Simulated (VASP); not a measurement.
# LiGdS2 (P4/mmm) in VASP: notebook, part 2 of 2

VASP 6.6.1.

### Step 3. Single point, PBEsol+U, collinear spin, ferromagnetic start

This run uses another cell than the first one, of 20.37 Å³/atom.

File INCAR:

```
ALGO = Normal ; EDIFF = 1E-7
ENCUT = 520 ; GGA = PS
ISIF = 2 ; ISMEAR = -1
ISPIN = 2 ; LASPH = True
LCHARG = False ; LDAU = True
LDAUJ = 0 0 0 ; LDAUL = -1 3 -1
LDAUPRINT = 1 ; LDAUTYPE = 2
LDAUU = 0 4.5 0 ; LMAXMIX = 6
LORBIT = 11 ; LREAL = False
LWAVE = False ; MAGMOM = 0 9.1 0 0
NBANDS = 28 ; NELM = 150
PREC = Accurate ; SIGMA = 0.05
```

File KPOINTS:

```
k-points
0
Gamma
  6 6 5
```

File POSCAR:

```
LiGdS2
1.0
    3.9169856238      0.0000000000      0.0000000000
    0.0000000000      3.9169856238      0.0000000000
    0.0000000000      0.0000000000      5.3111461408
Li Gd S
1 1 2
Direct
    0.0000000000      0.0000000000      0.0000000000
    0.5000000000      0.5000000000      0.5000000000
    0.0000000000      0.0000000000      0.5000000000
    0.5000000000      0.5000000000      0.0000000000
```

Potentials or basis: VASP PAW PBE potentials, release 64 (Li_sv, Gd, S).

Launch:

```console
$ cat potpaw_PBE.64/Li_sv/POTCAR potpaw_PBE.64/Gd/POTCAR potpaw_PBE.64/S/POTCAR > POTCAR
$ mpirun -np 1 vasp_std > vasp.out
```

OUTCAR:

```text
EDIFF = 1E-7
   ENCUT = 520
   GGA = PS
   ISIF = 2
   ISMEAR = -1
   ISPIN = 2
   LASPH = True
   LORBIT = 11
   LREAL = False
   NELM = 150
   PREC = Accurate

 ion  position               nearest neighbor table
   1  0.000  0.000  0.000-   3 2.66   3 2.66
   2  0.500  0.500  0.500-   4 2.66   4 2.66   3 2.77   3 2.77   3 2.77   3 2.77
   3  0.000  0.000  0.500-   1 2.66   1 2.66   2 2.77   2 2.77   2 2.77   2 2.77
   4  0.500  0.500  0.000-   2 2.66   2 2.66

  LATTYP: Found a simple tetragonal cell.
 ALAT       =     3.9169856238
 C/A-ratio  =     1.3559268915

  Lattice vectors:

 A1 = (   3.9169856238,   0.0000000000,   0.0000000000)
 A2 = (   0.0000000000,   3.9169856238,   0.0000000000)
 A3 = (   0.0000000000,   0.0000000000,   5.3111461408)

Analysis of symmetry for initial positions (statically):
=====================================================================
 Subroutine PRICEL returns:
 Original cell was already a primitive cell.

 Routine SETGRP: Setting up the symmetry group for a
 simple tetragonal supercell.

 Subroutine GETGRP returns: Found 16 space group operations
 (whereof 16 operations were pure point group operations)
 out of a pool of 16 trial point group operations.

The static configuration has the point symmetry D_4h.

Analysis of symmetry for dynamics (positions and initial velocities):
=====================================================================
 Subroutine PRICEL returns:
 Original cell was already a primitive cell.

 Routine SETGRP: Setting up the symmetry group for a
 simple tetragonal supercell.

 Subroutine GETGRP returns: Found 16 space group operations
[... 202 lines left out ...]
  o =  0.9929  v =  0.0000 -0.0000  0.0000 -1.0000  0.0000 -0.0000  0.0000  0.0000  0.0000  0.0000  0.0000  0.0000  0.0000  0.0000      0.0000  0.0000  0.0000  0.0000  0.0000  0.0000  0.0000  0.0000  0.0000  0.0000  0.0000  0.0000  0.0000  0.0000

 number of electron      33.0000003 magnetization       7.0035195

 Free energy of the ion-electron system (eV)
  ---------------------------------------------------
  ext. energy  EPLUGINS =         0.00000000
  ---------------------------------------------------
  free energy    TOTEN  =       -29.65674575 eV

  energy without entropy =      -29.65412205  energy(sigma->0) =      -29.65543390

 E-fermi :   2.9953     XC(G=0):  -9.7868

 val. band max:        2.9725814119   @ k =   0.0000   0.0000   0.0000
 cond. band min:       3.0011658335   @ k =   0.0000   0.0000   0.2000
 fundamental gap:      0.0285844216
 Fermi energy:         2.9953129722

 spin component 1

 k-point     1 :       0.0000    0.0000    0.0000
  band No.  band energies     occupation
      1     -41.5428      1.00000
      2     -41.2966      1.00000
      3     -18.9194      1.00000
      4     -18.9194      1.00000
      5     -18.8802      1.00000
      6      -9.5000      1.00000
[... 1481 lines left out ...]
     27      10.5748      0.00000
     28      12.0638      0.00000

 [... further k-points ...]
[... 5 lines left out ...]
  --------------------------------------------------------------------------------------
  -------------------------------------------------------------------------------------
  Total       -0.2316250     -0.2316250      0.3100400      0.0000000     -0.0000000      0.0000000
  in kB       -4.5541132     -4.5541132      6.0958767      0.0000000     -0.0000000      0.0000000
  external PRESSURE =      -1.0041166 kB  Pullay stress =       0.0000000 kB

 VOLUME and BASIS-vectors are now :
 -----------------------------------------------------------------------------
  energy-cutoff  :      520.00
  volume of cell :       81.49
      direct lattice vectors                 reciprocal lattice vectors
     3.916985624  0.000000000  0.000000000     0.255298358  0.000000000  0.000000000
     0.000000000  3.916985624  0.000000000     0.000000000  0.255298358  0.000000000
     0.000000000  0.000000000  5.311146141     0.000000000  0.000000000  0.188283277

 POSITION                                       TOTAL-FORCE (eV/Angst)
 -----------------------------------------------------------------------------------
      0.00000      0.00000      0.00000         0.000000      0.000000      0.000000
      1.95849      1.95849      2.65557         0.000000      0.000000      0.000000
      0.00000      0.00000      2.65557         0.000000      0.000000      0.000000
      1.95849      1.95849      0.00000         0.000000      0.000000      0.000000
 -----------------------------------------------------------------------------------
    total drift:                                0.000000      0.000000      0.000000

  FREE ENERGIE OF THE ION-ELECTRON SYSTEM (eV)
  ---------------------------------------------------
  free  energy   TOTEN  =       -29.6567457514 eV

  energy  without entropy=      -29.6541220461  energy(sigma->0) =      -29.65543390

 total charge

# of ion       s       p       d       f       tot
--------------------------------------------------
    1        2.006   0.038   0.000   0.000   2.044
    2        2.030   5.628   0.501   6.984  15.143
    3        1.314   2.463   0.000   0.000   3.777
    4        1.318   2.432   0.000   0.000   3.751
--------------------------------------------------
tot          6.668  10.561   0.501   6.984  24.714

 magnetization (x)

# of ion       s       p       d       f       tot
--------------------------------------------------
    1       -0.000  -0.000   0.000   0.000  -0.000
    2       -0.004  -0.076   0.055   6.876   6.851
    3       -0.004  -0.032   0.000   0.000  -0.036
    4       -0.003  -0.024   0.000   0.000  -0.026
--------------------------------------------------
tot         -0.011  -0.132   0.055   6.876   6.789
```

OSZICAR:

```text
N       E                     dE             d eps       ncg     rms          rms(c)
DAV:   1     0.230110316045E+03    0.23011E+03   -0.11973E+04  4952   0.491E+03
DAV:   2     0.138760493779E+02   -0.21623E+03   -0.18252E+03  5116   0.588E+02
[... 17 lines left out ...]
DAV:  20    -0.296567450127E+02   -0.25384E-06   -0.88221E-06  5896   0.389E-02    0.429E-01
DAV:  21    -0.296567482896E+02   -0.32769E-05   -0.10139E-05  4916   0.518E-02    0.304E-01
DAV:  22    -0.296567474422E+02    0.84744E-06   -0.14701E-06  5268   0.234E-02    0.230E-01
DAV:  23    -0.296567462977E+02    0.11445E-05   -0.17304E-06  5548   0.277E-02    0.151E-01
DAV:  24    -0.296567458054E+02    0.49227E-06   -0.11884E-06  5612   0.147E-02    0.548E-02
DAV:  25    -0.296567457514E+02    0.53946E-07   -0.21030E-07  3456   0.713E-03
   1 F= -.29656746E+02 E0= -.29655434E+02  d E =-.262371E-02  mag=     7.0035
```

Wall time 1.7 min (1 thread of Intel Xeon 6975P-C (Granite Rapids), shared host); peak memory 0.29 GiB.

What came out:

| Item | Value |
| --- | --- |
| Free energy | -29.6567 eV |
| Band gap on the k mesh | 0.01 eV (least direct gap 0.03 eV) |
| Net moment | 7.00 μB per cell |
| Site moments | Li -0.00; Gd +6.85; S -0.04, -0.03 μB |
| Valence electrons inside the program's atomic spheres | Li 2.04; Gd 15.14; S 3.78, 3.75 |

Eigenvalues of the final occupation matrices:
| site | spin | trace | eigenvalues |
| --- | --- | --- | --- |
| site 2 f | 1 | 6.94 | 0.99 0.99 0.99 0.99 0.99 0.99 0.99 |
| site 2 f | 2 | 0.06 | 0.00 0.00 0.00 0.00 0.01 0.01 0.02 |

Caveat: the cutoff is under 1.25 times the usual one of these potentials, so pressure, stress and relaxed cells hold a basis-set (Pulay) error; the smearing spreads over this small gap; semilocal functionals underestimate gaps, and a narrow one can read as zero; the PAW data sets were made with another functional, which shifts forces and pressure a little; spin-orbit coupling is left out, which moves the levels of the heavy elements; a cell with one magnetic atom can't hold antiferromagnetic order, which such compounds often take.

### Step 4. Single point, PBEsol+U, collinear spin, ferromagnetic start

This run uses another cell than the first one, of 20.89 Å³/atom.

File INCAR:

```
SYSTEM = LiGdS2
ALGO = Normal
EDIFF = 1E-6
ENCUT = 520
GGA = PS
ISIF = 2
ISMEAR = -1
ISPIN = 2
LASPH = .TRUE.
LCHARG = .FALSE.
LDAU = .TRUE.
LDAUJ = 0 0 0
LDAUL = -1 3 -1
LDAUPRINT = 1
LDAUTYPE = 2
LDAUU = 0 4.5 0
LMAXMIX = 6
LORBIT = 11
LREAL = .FALSE.
LWAVE = .FALSE.
MAGMOM = 0 9.1 0 0
NBANDS = 28
NELM = 150
PREC = Accurate
SIGMA = 0.05
```

File KPOINTS:

```
k-points
0
G
  6 6 5
  0 0 0
```

File POSCAR:

```
LiGdS2
1.0
    3.9501820000      0.0000000000      0.0000000000
    0.0000000000      3.9501820000      0.0000000000
    0.0000000000      0.0000000000      5.3561580000
Li Gd S
1 1 2
Direct
    0.0000000000      0.0000000000      0.0000000000
    0.5000000000      0.5000000000      0.5000000000
    0.0000000000      0.0000000000      0.5000000000
    0.5000000000      0.5000000000      0.0000000000
```

Launch:

```console
$ cat potpaw_PBE.64/Li_sv/POTCAR potpaw_PBE.64/Gd/POTCAR potpaw_PBE.64/S/POTCAR > POTCAR
$ mpirun -np 1 vasp_std > vasp.out
```

Wall time 2 min (1 thread of Intel Xeon 6975P-C (Granite Rapids), shared host); peak memory 0.29 GiB.

Results (log left out):

```yaml
Free_energy: -29.6449 eV
Band_gap_on_the_k_mesh: 0.05 eV (least direct gap 0.13 eV)
Net_moment: 7.00 μB per cell
Site_moments: Li -0.00; Gd +6.85; S -0.04, -0.03 μB
Valence_electrons_inside_the_program's_atomic_spheres: Li 2.04; Gd 15.12; S 3.77, 3.74
```

Levels at points of the mesh, in eV from the valence-band top:
Spin up:
| k point | band 16 | band 17 | band 18 | band 19 | band 20 | band 21 | band 22 | band 23 | band 24 | band 25 |
| --- | --- | --- | --- | --- | --- | --- | --- | --- | --- | --- |
| (0.00, 0.00, 0.00) | -1.61 | -1.61 | -0.09 | -0.09 | -0.07 | 0.05 | 2.67 | 2.92 | 2.92 | 3.38 |
| (0.50, 0.00, 0.00) | -3.14 | -2.82 | -2.00 | -0.86 | 0.00 | 3.40 | 3.60 | 4.06 | 4.83 | 6.16 |
| (0.50, 0.50, 0.00) | -3.07 | -1.92 | -1.14 | -1.14 | -0.49 | 1.21 | 1.21 | 4.08 | 4.88 | 5.17 |
Spin down:
| k point | band 11 | band 12 | band 13 | band 14 | band 15 | band 16 |
| --- | --- | --- | --- | --- | --- | --- |
| (0.00, 0.00, 0.00) | -0.28 | -0.26 | -0.26 | 0.55 | 3.23 | 3.33 |
| (0.50, 0.00, 0.00) | -2.07 | -0.81 | -0.08 | 3.02 | 3.15 | 3.25 |
| (0.50, 0.50, 0.00) | -1.26 | -1.26 | -0.52 | 1.68 | 1.68 | 3.20 |

Eigenvalues of the final occupation matrices:
```
    site  spin  trace                         eigenvalues
site 2 f     1   6.94  0.99 0.99 0.99 0.99 0.99 0.99 0.99
site 2 f     2   0.05  0.00 0.00 0.00 0.00 0.01 0.01 0.02
```

Caveat: the cutoff is under 1.25 times the usual one of these potentials, so pressure, stress and relaxed cells hold a basis-set (Pulay) error; semilocal functionals underestimate gaps, and a narrow one can read as zero; the PAW data sets were made with another functional, which shifts forces and pressure a little; spin-orbit coupling is left out, which moves the levels of the heavy elements; a cell with one magnetic atom can't hold antiferromagnetic order, which such compounds often take.

### Step 5. Overview

| cell | gap on the mesh (eV) | moment (μB) |
| --- | --- | --- |
| a = 3.883, b = 3.883, c = 5.265 Å, 4 atoms | none | 7.00 |
| a = 3.917, b = 3.917, c = 5.311 Å, 4 atoms | 0.01 | 7.00 |
| a = 3.950, b = 3.950, c = 5.356 Å, 4 atoms | 0.05 | 7.00 |

Alike in all rows: task single point; level PBEsol+U; potentials or basis VASP PAW PBE potentials, release 64 (Li_sv, Gd, S); spin collinear, ferromagnetic start; Gd f U = 4.5 eV; k mesh 6 × 6 × 5; cutoff (eV) 520; smearing fermi-dirac 0.05 eV.

Caveats: the cutoff is under 1.25 times the usual one of these potentials, so pressure, stress and relaxed cells hold a basis-set (Pulay) error; the PAW data sets were made with another functional, which shifts forces and pressure a little; spin-orbit coupling is left out, which moves the levels of the heavy elements; a cell with one magnetic atom can't hold antiferromagnetic order, which such compounds often take; semilocal functionals underestimate gaps, and a narrow one can read as zero (at least some runs); the smearing spreads over this small gap (at least some runs).

Total energies depend on the potentials used, so only differences within one code and one set of settings carry meaning.

The gap in the log of VASP goes by the Fermi energy; the results here count the filled bands.